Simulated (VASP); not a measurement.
# A slab model of the (1 1 1) face of Al2Pt, part 2 of 2

Wanted: how the (1 1 1) face of Al2Pt relaxes, and what it costs to take an electron out. The start is a cell from a database of measured crystal structures.

VASP 6.6.1, plane waves and PAW; the level of theory is named at each step.

So far. Step 3 (Surface relaxation): The run ended after 9 ionic steps, 0.043 eV below its first step, once the forces on the free atoms met EDIFFG = -0.03. Step 4 (Potential and states of the slab): The vacuum level lies 4.25 eV above the Fermi level at the upper face; the two faces differ by 0.08 eV, the step that the slab's dipole of 0.006 e·Å makes.

The database entry behind the starting cell differs from later determinations by our own check (0.1 to 0.3 % short, probably kX units), so it need not match the best structure at ambient conditions.

## (7) The slab in a field, field -0.1

A field across the slab, with the atoms held, gives the electronic response: the dipole changes linearly with the field, and the energy has a linear term from the slab's own dipole and a quadratic one from its polarisability.

INCAR reads:

```
SYSTEM = Al2Pt
PREC = Normal
ENCUT = 300
EDIFF = 1E-06
NELM = 120
ISMEAR = 0
SIGMA = 0.2
LREAL = .FALSE.
ALGO = Fast
GGA = PE
NBANDS = 44
LASPH = .TRUE.
LORBIT = 11
LWAVE = .FALSE.
LCHARG = .FALSE.
KPAR = 2
IDIPOL = 3
LDIPOL = .TRUE.
DIPOL = 0.5 0.5 0.5
EFIELD = -0.1
LVHAR = .TRUE.
```

POSCAR reads:

```
Al2Pt
1.0
    4.1790010768      0.0000000000      0.0000000000
   -2.0895005384      3.6191210950      0.0000000000
    0.0000000000      0.0000000000     26.9424903182
Al Pt
8 4
Direct
    0.0000000000      0.0000000000      0.2783707000
    0.3333333300      0.6666666700      0.3416933600
    0.6666666700      0.3333333300      0.4050160200
    0.0000000000      0.0000000000      0.4683386700
    0.3333333300      0.6666666700      0.5323938718
    0.6666666700      0.3333333300      0.5968371819
    0.0000000000      0.0000000000      0.6594771398
    0.3333333300      0.6666666700      0.7173801223
    0.6666666700      0.3333333300      0.3100320300
    0.3333333300      0.6666666700      0.4366773400
    0.0000000000      0.0000000000      0.5648888393
    0.6666666700      0.3333333300      0.6920677984
```

KPOINTS reads:

```
Automatic mesh
0
Gamma
6 6 1
0 0 0
```

PAW data sets: Al and Pt (PBE family, release 64).

On the command line:

```bash
> mpirun -np 2 vasp_std
```

Wall time 38 s (2 MPI ranks of AMD EPYC 7R43, shared host); peak memory 0.36 GiB; 75 s of CPU time.

Numbers from this step:

```
electronic cycles       : 27
free energy (TOTEN)     : -62.8197 eV
energy at zero smearing : -62.7650 eV
Fermi energy            : 1.955 eV
dipole moment           : 0, 0, -0.1178 e·Å
```

Zero at the Fermi level. The planar average of the electrostatic potential by height:

height (Å), planar average of the electrostatic potential (eV) and a bar from the least value:
```
      0.0        4.2 #############################
      0.5        3.6 ############################
      1.0        3.7 ############################
      1.5        3.7 ############################
      2.0        3.8 ############################
      2.5        3.8 ############################
      3.0        3.9 ############################
      3.5        3.9 #############################
      4.0        4.0 #############################
      4.5        4.0 #############################
      5.0        4.0 #############################
      5.5        3.9 #############################
      6.0        3.5 ############################
      6.5        2.1 ##########################
      7.0       -2.3 ###################
      7.5       -9.2 ########
      8.0      -11.9 ###
      8.5      -12.0 ###
      9.0      -11.2 ####
      9.5       -5.7 #############
     10.0       -1.0 #####################
     10.5       -4.2 ################
     11.0      -10.2 ######
     11.5      -11.9 ###
     12.0      -11.9 ###
     12.5      -10.5 ######
     13.0       -4.5 ###############
     13.5       -0.8 #####################
     14.0       -4.9 ##############
     14.5      -10.5 ######
     15.0      -11.7 ####
     15.5      -11.8 ###
     16.0      -10.0 ######
     16.5       -4.1 ################
     17.0       -1.2 ####################
     17.5       -6.1 #############
     18.0      -11.2 ####
     18.5      -12.6 ##
     19.0      -13.9 
     19.5       -8.5 #########
     20.0       -0.3 ######################
     20.5        2.8 ###########################
     21.0        3.9 ############################
     21.5        4.2 #############################
     22.0        4.3 #############################
     22.5        4.4 #############################
     23.0        4.5 #############################
     23.5        4.5 ##############################
     24.0        4.6 ##############################
     24.5        4.6 ##############################
     25.0        4.7 ##############################
     25.5        4.7 ##############################
     26.0        4.8 ##############################
     26.5        4.8 ##############################
```

Force by atom:

```csv
atom,x (eV/Å),y (eV/Å),z (eV/Å),size
Al1,0.000,0.000,0.445,0.445
Al2,0.000,0.000,-0.003,0.003
Al3,0.000,0.000,-0.069,0.069
Al4,0.000,0.000,0.088,0.088
Al5,0.000,0.000,0.013,0.013
Al6,0.000,0.000,-0.014,0.014
Al7,0.000,0.000,-0.002,0.002
Al8,0.000,0.000,-0.008,0.008
Pt9,0.000,0.000,-0.420,0.420
Pt10,0.000,0.000,-0.031,0.031
Pt11,0.000,0.000,-0.005,0.005
Pt12,0.000,0.000,0.004,0.004
```

VASP counts the dipole in electrons times Å, so a positive number points the physical dipole along −c. A positive EFIELD is likewise a physical field along −c.

Energy at zero smearing: -62.76496 eV.

## (8) The slab in a field, field 0.1

INCAR, as its differences from that of step 7:

```diff
@@ -19,3 +19,3 @@
 DIPOL = 0.5 0.5 0.5
-EFIELD = -0.1
+EFIELD = 0.1
 LVHAR = .TRUE.
```

POSCAR is that of step 7.

KPOINTS is that of step 7.

On the command line:

```bash
> mpirun -np 2 vasp_std
```

Run time: 40 s. Hardware: 2 MPI ranks; peak memory 0.35 GiB; 79 s of CPU time.

This step gave:

* free energy (TOTEN): -62.8209 eV
* energy at zero smearing: -62.7663 eV
* Fermi energy: 1.96 eV
* dipole moment: 0, 0, 0.1303 e·Å

Zero at the Fermi level. The planar average of the electrostatic potential by height:

```csv
height (Å),planar average of the electrostatic potential (eV)
0,4.21
1,4.68
2,4.58
3,4.48
4,4.38
5,4.23
6,3.56
7,-2.29
8,-11.9
9,-11.2
10,-0.963
11,-10.2
12,-11.9
13,-4.50
14,-4.94
15,-11.6
16,-10.0
17,-1.21
18,-11.2
19,-13.9
20,-0.316
21,3.78
22,4.10
23,4.04
24,3.94
25,3.84
26,3.74
```

Force by atom:

```csv
atom,x (eV/Å),y (eV/Å),z (eV/Å),size
Al1,0.000,0.000,0.440,0.440
Al2,0.000,0.000,-0.009,0.009
Al3,0.000,0.000,-0.066,0.066
Al4,0.000,0.000,0.090,0.090
Al5,0.000,0.000,0.015,0.015
Al6,0.000,0.000,-0.011,0.011
Al7,0.000,0.000,-0.009,0.009
Al8,0.000,0.000,-0.015,0.015
Pt9,0.000,0.000,-0.407,0.407
Pt10,0.000,0.000,-0.036,0.036
Pt11,0.000,0.000,-0.012,0.012
Pt12,0.000,0.000,0.021,0.021
```

Energy at zero smearing: -62.76627 eV.

## (9) The slab in a field, field 0.2

INCAR, as its differences from that of step 8:

```diff
@@ -19,3 +19,3 @@
 DIPOL = 0.5 0.5 0.5
-EFIELD = 0.1
+EFIELD = 0.2
 LVHAR = .TRUE.
```

POSCAR is that of step 8.

KPOINTS is that of step 8.

On the command line:

```bash
> mpirun -np 2 vasp_std
```

It took 41 s on 2 MPI ranks; peak memory 0.35 GiB.

Zero at the Fermi level. Planar average of the electrostatic potential against height:

```csv
height (Å),planar average of the electrostatic potential (eV)
0.0,4.21
0.5,5.29
1.0,5.18
1.5,5.09
2.0,4.99
2.5,4.88
3.0,4.78
3.5,4.68
4.0,4.58
4.5,4.47
5.0,4.34
5.5,4.11
6.0,3.59
6.5,2.14
7.0,-2.29
7.5,-9.19
8.0,-11.9
8.5,-12.0
9.0,-11.2
9.5,-5.70
10.0,-0.964
10.5,-4.19
11.0,-10.2
11.5,-11.9
12.0,-11.9
12.5,-10.5
13.0,-4.50
13.5,-0.755
14.0,-4.94
14.5,-10.5
15.0,-11.6
15.5,-11.7
16.0,-10.0
16.5,-4.13
17.0,-1.21
17.5,-6.09
18.0,-11.2
18.5,-12.6
19.0,-13.9
19.5,-8.49
20.0,-0.314
20.5,2.79
21.0,3.75
21.5,3.98
22.0,3.98
22.5,3.91
23.0,3.82
23.5,3.73
24.0,3.63
24.5,3.53
25.0,3.43
25.5,3.33
26.0,3.23
26.5,3.13
```

Energy at zero smearing: -62.78552 eV.

## (10) Side by side

Times are for 2 MPI ranks of AMD EPYC 7R43, shared host. The series side by side:

```csv
no.,field,electronic cycles,pressure (GPa),time,memory (GiB)
1,-0.1,27,0.03736,38 s,0.36
2,0.1,27,0.03610,40 s,0.35
3,0.2,28,0.03647,41 s,0.35
```

The runs together. The planar average of the electrostatic potential by height:

```csv
height (Å),-0.1 (eV),0.1 (eV),0.2 (eV)
0,4.22,4.21,4.21
1,3.68,4.68,5.18
2,3.78,4.58,4.99
3,3.88,4.48,4.78
4,3.98,4.38,4.58
5,4.02,4.23,4.34
6,3.51,3.56,3.59
7,-2.28,-2.29,-2.29
8,-11.9,-11.9,-11.9
9,-11.2,-11.2,-11.2
10,-0.960,-0.963,-0.964
11,-10.2,-10.2,-10.2
12,-11.9,-11.9,-11.9
13,-4.50,-4.50,-4.50
14,-4.94,-4.94,-4.94
15,-11.7,-11.6,-11.6
16,-10.0,-10.0,-10.0
17,-1.22,-1.21,-1.21
18,-11.2,-11.2,-11.2
19,-13.9,-13.9,-13.9
20,-0.319,-0.316,-0.314
21,3.86,3.78,3.75
22,4.34,4.10,3.98
23,4.47,4.04,3.82
24,4.57,3.94,3.63
25,4.67,3.84,3.43
26,4.77,3.74,3.23
```

## (11) Putting the energies together

This step: slab, PBE; plane waves and PAW (VASP 6.6.1).

No new run; the numbers come from the runs before.

Numbers from this step:

```yaml
surface_energy_as_cut: 1.215 J/m²
relaxation_gain: 0.04552 J/m²
surface_energy_relaxed: 1.170 J/m²
polarisability_per_area_of_the_slab_or_monolayer: 1.181 Å
```

VASP counts both for electrons: a positive EFIELD is a field along -c, and a positive dipole, in electrons times A, points along -c. Field, by row:

```csv
EFIELD (eV/Å),dipole along z (e Å),energy change (eV)
-0.1,-0.1178,-0.005544
0,0.006243,0
0.1,0.1303,-0.006854
0.2,0.2543,-0.02611
```

The surface energy as cut is the slab's energy at the first step, less 12 times the bulk energy an atom (-5.4176 eV), over twice the area of 15.12 Å².

The polarisability is the slope of the dipole against the field, as a volume for each unit of area.

## (12) Results

```json
{
 "surface energy, relaxed": "1.17 J/m²",
 "surface energy, as cut": "1.22 J/m²",
 "work function of the clean slab": "4.25 eV",
 "polarisability per area of the slab or monolayer": "1.18 Å"
}
```

In words: The work function is 4.25 eV at the upper face and 4.18 eV at the lower, which was held as cut. The surface costs 1.17 J/m²; for a metal this figure can move by about 0.1 J/m² with the k mesh. Relaxing the upper layers lowers the surface energy from 1.22 to 1.17 J/m². The value as cut is the mean over both faces, and the gain of the relaxation is booked to the faces that were free. The atom that ends on top (Al) moved inwards by 0.11 Å. Spin-orbit coupling is left out, which matters for the heavy elements here. The cell in the plane was kept as given and was not relaxed here.

[Lines on the potential files, build, host, timing and source positions are cut from VASP's logs without a mark.]

[Logs are printed without paths, hosts, clocks, repeated set-up lines and the standing remarks that a program may print on its own settings, such as how far it seeks lower states.]

[Hosts, paths, dates, database ids (printed as entryN), source tags and the programs' standing remarks are cut or masked in the printed files.]

[Runs that stopped without an error message from VASP are left out.]

[In band tables of VASP the shares of atoms and orbitals are scaled to a sum of 1 inside the atoms' spheres.]
